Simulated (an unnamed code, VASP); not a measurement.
# NiSe (Sederholmite) in two plane-wave programs, part 2 of 2

One calculation is typed for both programs; each brings its own data sets and cutoff. How far apart do they land? The cell is taken from a series of VASP runs on this material, whose earlier steps may have relaxed, scaled or displaced it; both programs get it as it stands.

VASP 6.6.1 and the unnamed code.

So far: Starting point; the unnamed code: relaxation of cell and atoms, LDA, DFT+U.

## Step 3: VASP: relaxation of cell and atoms, LDA, DFT+U

Level of this step: LDA, DFT+U (Ni d 6.2 eV), spin-polarised from an antiferromagnetic start; plane waves and PAW (Se, Ni) (VASP).

The same cell, functional (in two slightly different forms), mesh and smearing now go to VASP, with its own data sets and cutoff.

Lines of VASP's logs that name or quote its potential files are left out.

Contents of INCAR:

```
SYSTEM = NiSe
PREC = Accurate
ENCUT = 450
EDIFF = 1E-06
NELM = 100
ISMEAR = 0
SIGMA = 0.05
LREAL = .FALSE.
ALGO = Normal
GGA = CA
NBANDS = 24
ISPIN = 2
MAGMOM = 0 0 1 -1
LDAU = .TRUE.
LDAUTYPE = 2
LDAUL = -1 2
LDAUU = 0 6.2
LDAUJ = 0 0
LDAUPRINT = 1
LASPH = .TRUE.
LMAXMIX = 4
LORBIT = 11
LWAVE = .FALSE.
LCHARG = .FALSE.
KPAR = 8
IBRION = 2
NSW = 50
ISIF = 3
EDIFFG = -0.006
```

Contents of POSCAR:

```
NiSe
1.0
    3.5975257383      0.0000000000      0.0000000000
   -1.7987628692      3.1155486802      0.0000000000
    0.0000000000      0.0000000000      5.3027573964
Se Ni
2 2
Direct
    0.6666666667      0.3333333333      0.7500000000
    0.3333333333      0.6666666667      0.2500000000
    0.0000000000      0.0000000000      0.5000000000
    0.0000000000      0.0000000000      0.0000000000
```

Contents of KPOINTS:

```
Automatic mesh
0
Gamma
12 12 6
0 0 0
```

Potentials, in the order of the species: Se and Ni (LDA family, release 64).

Command:

```console
mpirun -np 8 vasp_std
```

Numbers of over 12 decimals in the logs are rounded to 6 here.

The program printed:

```text
[banner, memory and clock lines left out]
running    8 mpi-ranks, on    1 nodes
 distrk:  each k-point on    1 cores,    8 groups
 distr:  one band on    1 cores,    1 groups

 POSCAR found type information on POSCAR SeNi
 POSCAR found :  2 types and       4 ions
|                                                                             |
|           W    W    AA    RRRRR   N    N  II  N    N   GGGG   !!!           |
|           W    W   A  A   R    R  NN   N  II  NN   N  G    G  !!!           |
|           W    W  A    A  R    R  N N  N  II  N N  N  G       !!!           |
|           W WW W  AAAAAA  RRRRR   N  N N  II  N  N N  G  GGG   !            |
|           WW  WW  A    A  R   R   N   NN  II  N   NN  G    G                |
|           W    W  A    A  R    R  N    N  II  N    N   GGGG   !!!           |
|                                                                             |
|     For optimal performance we recommend to set                             |
|       NCORE = 2 up to number-of-cores-per-socket                            |
|     NCORE specifies how many cores store one orbital (NPAR=cpu/NCORE).      |
|     This setting can greatly improve the performance of VASP for DFT.       |
|     The default, NCORE=1 might be grossly inefficient on modern             |
|     multi-core architectures or massively parallel machines. Do your        |
|     Unfortunately you need to use the default for GW and RPA                |
|     calculations (for HF NCORE is supported but not extensively tested      |
|     yet).                                                                   |
|                                                                             |

 LDA part: xc-table for (Slater(with rela. corr.)+CA(PZ))
 , standard interpolation
 POSCAR, INCAR and KPOINTS ok, starting setup
 FFT: planning ... GRIDC
 FFT: planning ... GRID_SOFT
 FFT: planning ... GRID
 WAVECAR not read
 entering main loop
       N       E                     dE             d eps       ncg     rms          rms(c)
DAV:   1     0.197533380562E+03    0.19753E+03   -0.13063E+04  7328   0.137E+03
DAV:   2     0.120997051041E+00   -0.19741E+03   -0.18588E+03  7752   0.290E+02
DAV:   3    -0.153463987894E+02   -0.15467E+02   -0.15088E+02  9096   0.984E+01
DAV:   4    -0.156367651954E+02   -0.29037E+00   -0.28997E+00  8120   0.132E+01
DAV:   5    -0.156428832457E+02   -0.61181E-02   -0.61176E-02 10344   0.186E+00    0.130E+01
DAV:   6    -0.160814724096E+02   -0.43859E+00   -0.33605E+00  8112   0.426E+01    0.798E+00
DAV:   7    -0.160088790469E+02    0.72593E-01   -0.17199E+00  8560   0.329E+01    0.627E+00
DAV:   8    -0.162281742357E+02   -0.21930E+00   -0.43527E-01 11568   0.190E+01    0.470E+00
DAV:   9    -0.162857896263E+02   -0.57615E-01   -0.23751E-01 11320   0.883E+00    0.331E+00
DAV:  10    -0.162986426984E+02   -0.12853E-01   -0.26365E-01 12416   0.135E+01    0.154E+00
DAV:  11    -0.163197044277E+02   -0.21062E-01   -0.17316E-01 10760   0.471E+00    0.601E-01
DAV:  12    -0.163212774090E+02   -0.15730E-02   -0.12519E-02  9528   0.174E+00    0.414E-01
DAV:  13    -0.163240120356E+02   -0.27346E-02   -0.48762E-03 10360   0.264E+00    0.267E-01
DAV:  14    -0.163237986998E+02    0.21334E-03   -0.40691E-03  9088   0.114E+00    0.103E-01
DAV:  15    -0.163240473400E+02   -0.24864E-03   -0.96680E-04  9384   0.642E-01    0.233E-02
DAV:  16    -0.163240546943E+02   -0.73543E-05   -0.64529E-05  8464   0.723E-02    0.163E-02
DAV:  17    -0.163240564793E+02   -0.17850E-05   -0.38846E-06  8984   0.601E-02    0.890E-03
DAV:  18    -0.163240569714E+02   -0.49206E-06   -0.37565E-06  7480   0.383E-02
   1 F= -.16324057E+02 E0= -.16323769E+02  d E =-.163241E+02  mag=    -0.0000
 curvature:   0.00 expect dE= 0.000E+00 dE for cont linesearch  0.000E+00
 trial: gam= 0.00000 g(F)=  0.140E-48 g(S)=  0.954E-04 ort = 0.000E+00 (trialstep = 0.100E+01)
 search vector abs. value=  0.954E-04
 bond charge predicted
       N       E                     dE             d eps       ncg     rms          rms(c)
DAV:   1    -0.163254199978E+02   -0.13635E-02   -0.16008E-02  7472   0.215E+00    0.328E-01
DAV:   2    -0.163247114426E+02    0.70856E-03   -0.11550E-02  8024   0.290E+00    0.350E-01
DAV:   3    -0.163242009727E+02    0.51047E-03   -0.25852E-03  8080   0.152E+00    0.101E-01
DAV:   4    -0.163241349249E+02    0.66048E-04   -0.24675E-04 10288   0.292E-01    0.381E-02
DAV:   5    -0.163241233144E+02    0.11610E-04   -0.15297E-04  9632   0.872E-02    0.305E-02
DAV:   6    -0.163241174914E+02    0.58230E-05   -0.18463E-05  8696   0.109E-01    0.107E-02
DAV:   7    -0.163241185228E+02   -0.10314E-05   -0.49560E-06  8272   0.192E-02    0.608E-03
DAV:   8    -0.163241185328E+02   -0.10030E-07   -0.57531E-07  4160   0.156E-02
   2 F= -.16324119E+02 E0= -.16323819E+02  d E =-.615614E-04  mag=     0.0000
 trial-energy change:   -0.000062  1 .order   -0.000032   -0.000095    0.000031
 step:   0.8903(harm=  0.7538)  dis= 0.00000  next Energy=   -16.324120 (dE=-0.632E-04)
 reached required accuracy - stopping structural energy minimisation
```

OUTCAR, selected parts (step 3):

```text
ion  position               nearest neighbor table
   1  0.667  0.333  0.750-   3 2.46   4 2.46   3 2.46   4 2.46   3 2.46   4 2.46
   2  0.333  0.667  0.250-   3 2.46   4 2.46   3 2.46   4 2.46   3 2.46   4 2.46
   3  0.000  0.000  0.500-   1 2.46   2 2.46   1 2.46   2 2.46   1 2.46   2 2.46   4 2.65   4 2.65

  LATTYP: Found a hexagonal cell.
 ALAT       =     3.5975257383
 C/A-ratio  =     1.4740012392

 Subroutine GETGRP returns: Found 24 space group operations
 (whereof 12 operations were pure point group operations)

The static configuration has the point symmetry D_3d.
 The point group associated with its full space group is D_6h.

 Found     76 irreducible k-points:

   k-points           NKPTS =     76   k-points in BZ     NKDIM =     76   number of bands    NBANDS=     24

   dimension x,y,z NGX =    28 NGY =   28 NGZ =   40
   dimension x,y,z NGXF=    56 NGYF=   56 NGZF=   80

   ENCUT  =  450.0 eV  33.07 Ry    5.75 a.u.   6.22  6.22  9.17*2*pi/ulx,y,z

   NELECT =      32.0000    total number of electrons

 k-points in reciprocal lattice and weights: Automatic mesh
   0.00000000  0.00000000  0.00000000       0.001
   0.08333333  0.00000000  0.00000000       0.007
   0.16666667 -0.00000000  0.00000000       0.007
   0.25000000  0.00000000  0.00000000       0.007
   0.33333333 -0.00000000  0.00000000       0.007
   0.41666667  0.00000000  0.00000000       0.007
   0.50000000  0.00000000  0.00000000       0.003
   0.08333333  0.08333333  0.00000000       0.007
   0.16666667  0.08333333  0.00000000       0.014
[...]
0.33333333  0.25000000  0.50000000       0.014
   0.33333333  0.33333333  0.50000000       0.002

atom =   3  type =  2  l = 2

 onsite density matrix

spin component  1

[...]
0.9710 -0.0000  0.0000 -0.0144  0.0000
 -0.0000  0.9778 -0.0000 -0.0000 -0.0144
  0.0000 -0.0000  0.9639 -0.0000  0.0000
 -0.0144 -0.0000 -0.0000  0.9778  0.0000
  0.0000 -0.0144  0.0000  0.0000  0.9710

 occupancies and eigenvectors

  o =  0.4211  v = -0.5552  0.2639  0.0000  0.7651 -0.1915  0.0000  0.0000  0.0000  0.0000  0.0000      0.0000  0.0000  0.0000  0.0000  0.0000  0.0000  0.0000  0.0000  0.0000  0.0000
  o =  0.4211  v =  0.1915  0.7651  0.0000 -0.2639 -0.5552  0.0000  0.0000  0.0000  0.0000  0.0000      0.0000  0.0000  0.0000  0.0000  0.0000  0.0000  0.0000  0.0000  0.0000  0.0000
  o =  0.9542  v =  0.0000  0.0000 -1.0000  0.0000  0.0000  0.0000  0.0000  0.0000  0.0000  0.0000      0.0000  0.0000  0.0000  0.0000  0.0000  0.0000  0.0000  0.0000  0.0000  0.0000
  o =  0.9568  v =  0.7651  0.1915  0.0000  0.5552  0.2640  0.0000  0.0000  0.0000  0.0000  0.0000      0.0000  0.0000  0.0000  0.0000  0.0000  0.0000  0.0000  0.0000  0.0000  0.0000
  o =  0.9568  v = -0.2640  0.5552  0.0000 -0.1915  0.7651  0.0000  0.0000  0.0000  0.0000  0.0000      0.0000  0.0000  0.0000  0.0000  0.0000  0.0000  0.0000  0.0000  0.0000  0.0000
  o =  0.9596  v =  0.0000  0.0000  0.0000  0.0000  0.0000 -0.7414 -0.2024  0.0000 -0.5864 -0.2558      0.0000  0.0000  0.0000  0.0000  0.0000  0.0000  0.0000  0.0000  0.0000  0.0000
  o =  0.9596  v =  0.0000  0.0000  0.0000  0.0000  0.0000 -0.2558  0.5864 -0.0000 -0.2024  0.7414      0.0000  0.0000  0.0000  0.0000  0.0000  0.0000  0.0000  0.0000  0.0000  0.0000
  o =  0.9639  v =  0.0000  0.0000  0.0000  0.0000  0.0000  0.0000  0.0000  1.0000  0.0000  0.0000      0.0000  0.0000  0.0000  0.0000  0.0000  0.0000  0.0000  0.0000  0.0000  0.0000
  o =  0.9892  v =  0.0000  0.0000  0.0000  0.0000  0.0000 -0.5864  0.2558 -0.0000  0.7414 -0.2024      0.0000  0.0000  0.0000  0.0000  0.0000  0.0000  0.0000  0.0000  0.0000  0.0000
  o =  0.9892  v =  0.0000  0.0000  0.0000  0.0000  0.0000  0.2024  0.7414 -0.0000 -0.2558 -0.5864      0.0000  0.0000  0.0000  0.0000  0.0000  0.0000  0.0000  0.0000  0.0000  0.0000

 average (electrostatic) potential at core
       1 -57.1409       2 -57.1409       3 -83.5067       4 -83.5067

 E-fermi :   7.9434

 spin component 1
 k-point     1 :       0.0000    0.0000    0.0000
  band No.  band energies     occupation
    ...
     11       4.9852      1.00000
     12       5.4185      1.00000
     13       5.4185      1.00000
     14       6.7458      1.00000
     15       6.7458      1.00000
     16       8.0568      0.00067
     17       9.2367      0.00000
     18       9.2367      0.00000
     19      10.9290      0.00000
     20      11.5030      0.00000
    ...

 k-point     2 :       0.0833    0.0000    0.0000
  band No.  band energies     occupation
    ...
     11       4.9673      1.00000
     12       5.2597      1.00000
     13       5.3837      1.00000
     14       6.1820      1.00000
     15       6.6081      1.00000
     16       8.0231      0.01214
     17       8.9386      0.00000
     18       9.2715      0.00000
     19      11.5685      0.00000
     20      12.0827      0.00000
    ...

 k-point     3 :       0.1667   -0.0000    0.0000
  band No.  band energies     occupation
    ...
     12       4.9250      1.00000
     13       5.1944      1.00000
     14       5.2729      1.00000
     15       6.2783      1.00000
     16       7.6313      1.00000
     17       8.8338      0.00000
     18       9.3593      0.00000
     19      12.2600      0.00000
     20      13.0670      0.00000
     21      14.3147      0.00000
    ...

 k-point     4 :       0.2500    0.0000    0.0000
  band No.  band energies     occupation
    ...
     12       4.4432      1.00000
     13       4.8526      1.00000
     14       5.0518      1.00000
     15       5.9416      1.00000
     16       7.0359      1.00000
     17       8.8541      0.00000
     18       9.4653      0.00000
     19      12.0581      0.00000
     20      13.3239      0.00000
     21      13.6162      0.00000
    ...

 k-point     5 :       0.3333   -0.0000    0.0000
  band No.  band energies     occupation
    ...
     12       3.9520      1.00000
     13       4.6600      1.00000
     14       4.7039      1.00000
     15       5.7399      1.00000
     16       6.5013      1.00000
     17       8.6660      0.00000
     18       9.5590      0.00000
     19      11.7234      0.00000
     20      12.8552      0.00000
     21      13.0163      0.00000
    ...

 k-point     6 :       0.4167    0.0000    0.0000
  band No.  band energies     occupation
    ...
     12       3.7257      1.00000
     13       4.3377      1.00000
     14       4.3386      1.00000
     15       5.6561      1.00000
     16       6.1266      1.00000
     17       8.3964      0.00000
     18       9.6217      0.00000
     19      11.5330      0.00000
     20      12.4096      0.00000
     21      12.8449      0.00000
    ...

  Total        0.0219796      0.0219796      0.0053395     -0.0000000      0.0000000      0.0000000
  in kB        0.5936044      0.5936044      0.1442032     -0.0000000      0.0000000      0.0000000
  external PRESSURE =       0.4438040 kB  Pullay stress =       0.0000000 kB

  energy-cutoff  :      450.00
  volume of cell :       59.32
      direct lattice vectors                 reciprocal lattice vectors
     3.595229276  0.000000000  0.000000000     0.278146378  0.160587886 -0.000000000
    -1.797614638  3.113559885  0.000000000    -0.000000000  0.321175772 -0.000000000
     0.000000000  0.000000000  5.299687405     0.000000000  0.000000000  0.188690374

 POSITION                                       TOTAL-FORCE (eV/Angst)
 -----------------------------------------------------------------------------------
      1.79761      1.03785      3.97477        -0.000000      0.000000      0.000000
     -0.00000      2.07571      1.32492         0.000000     -0.000000      0.000000
      0.00000      0.00000      2.64984         0.000000     -0.000000      0.000000
      0.00000      0.00000      0.00000         0.000000     -0.000000      0.000000
 -----------------------------------------------------------------------------------
    total drift:                                0.000000     -0.000000      0.000000

  FREE ENERGIE OF THE ION-ELECTRON SYSTEM (eV)
  ---------------------------------------------------
  free  energy   TOTEN  =       -16.3241185328 eV

  energy  without entropy=      -16.3235190417  energy(sigma->0) =      -16.32381879

 reached required accuracy - stopping structural energy minimisation

 total charge
# of ion       s       p       d       tot
------------------------------------------
    1        1.460   2.379   0.060   3.900
    2        1.460   2.379   0.060   3.900
    3        0.390   0.457   8.540   9.387
    4        0.390   0.457   8.540   9.387
--------------------------------------------------
tot          3.701   5.673  17.200  26.574

 magnetization (x)
# of ion       s       p       d       tot
------------------------------------------
    1        0.000   0.000   0.000   0.000
    2        0.000   0.000   0.000   0.000
    3       -0.006  -0.018   1.151   1.127
    4        0.006   0.018  -1.151  -1.127
--------------------------------------------------
tot          0.000   0.000  -0.000  -0.000

[... 1 further part left out ...]
```

The magnetic state follows from one typed start and may not be the lowest.

## Step 4: Side by side

Known differences besides the potentials themselves: U acts on the PAW sphere in VASP and on atomic orbitals in the unnamed code, so only states and trends compare; the two LDA forms differ slightly; both relaxations stop at a tolerance, which leaves soft axes loose, and VASP keeps its plane-wave basis; the data sets hold 68 valence electrons in the unnamed code (default PAW (the set named soft_2) files) and 32 in VASP; the cutoff is 420 eV in the unnamed code and 450 eV in VASP; VASP's log shows a relativistic correction to its local exchange, the unnamed code's none; the unnamed code adds a Pulay correction to the stress that steers its cell, VASP none; site moments are counted in spheres of each program's own size. Total energies have different zeros and are not compared.

Both answers:

```
                                         quantity  unnamed  VASP  difference
                                      volume (Å³)   61.28  59.32     +3.29 %
edge a after relaxation, in the typed setting (Å)   3.654  3.595     +1.64 %
edge c after relaxation, in the typed setting (Å)   5.300  5.300     +0.01 %
                                total moment (μB)   -0.09   0.00       -0.09
                               moment on Ni3 (μB)    1.02   1.13       -0.11
                               moment on Ni4 (μB)   -1.07  -1.13       +0.05
```

The walks stopped with -0.01 GPa left in the unnamed code and 0.04 GPa in VASP; each walk ends within a tolerance, so the volume difference is uncertain by about these residues over the bulk modulus, most in soft cells. Found at a tolerance of 0.01 Å, the end structures differ in symmetry: C2/m in the unnamed code, P6_3/mmc in VASP; the atoms lie within 0.05 Å of each other, which can come from where the walks stopped or from unlike electronic states.

## Step 5: Results

```
difference in total moment (relaxation of cell and atoms, LDA, DFT+U) : -0.090 μB
difference in volume (relaxation of cell and atoms, LDA, DFT+U)       : +3.3 %
```

The difference in total moment is -0.090 μB (relaxation of cell and atoms, LDA, DFT+U). Among the rows given in per cent, the largest difference of the relaxation of cell and atoms, LDA, DFT+U pair is in volume, +3.3 %. How closely two codes agree says nothing of how well the functional describes the real material.

[Lines on the potential files, build, host, timing and source positions are cut from VASP's logs without a mark.]

[Logs are printed without paths, hosts, clocks, repeated set-up lines and the standing remarks that a program may print on its own settings, such as how far it seeks lower states.]

[Hosts, paths, dates, database ids (printed as entryN), source tags and the programs' standing remarks are cut or masked in the printed files.]
